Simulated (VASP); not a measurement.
A run of VASP 6.6.1:

File INCAR:

```
SYSTEM = SrCd
  ALGO = Normal
  EDIFF = 1E-7
  ENCUT = 520
  GGA = PE
  ISIF = 2
  ISMEAR = -1
  LASPH = .True.
  LCHARG = .True.
  LELF = .True.
  LREAL = .False.
  LVHAR = .True.
  LWAVE = .False.
  NBANDS = 18
  NELM = 60
  PREC = Accurate
  SIGMA = 0.05
```

Contents of KPOINTS:

```
k-points
0
Gamma
  7 7 7
  0 0 0
```

POSCAR

```
SrCd
1.0
    4.0030000000      0.0000000000      0.0000000000
    0.0000000000      4.0030000000      0.0000000000
    0.0000000000      0.0000000000      4.0030000000
Cd Sr
1 1
Direct
   -0.0134560000      0.0012890000      0.0155090000
    0.5159670000      0.5005370000      0.4907630000
```

Potentials or basis: VASP PAW PBE potentials, release 64 (Cd, Sr_sv).

The run is started by

```sh
$ cat potpaw_PBE.64/Cd/POTCAR potpaw_PBE.64/Sr_sv/POTCAR > POTCAR
$ mpirun -np 1 vasp_std > vasp.out
```

Hardware: 1 thread of Intel(R) Xeon(R) Platinum 8488C (Sapphire Rapids) (shared host).

Q: Estimate the wall time of this run.

A: Run time: 110 s on 1 thread of Intel(R) Xeon(R) Platinum 8488C (Sapphire Rapids) (shared host), peak memory 0.32 GiB. Counts: scf iterations 13, k points 172.
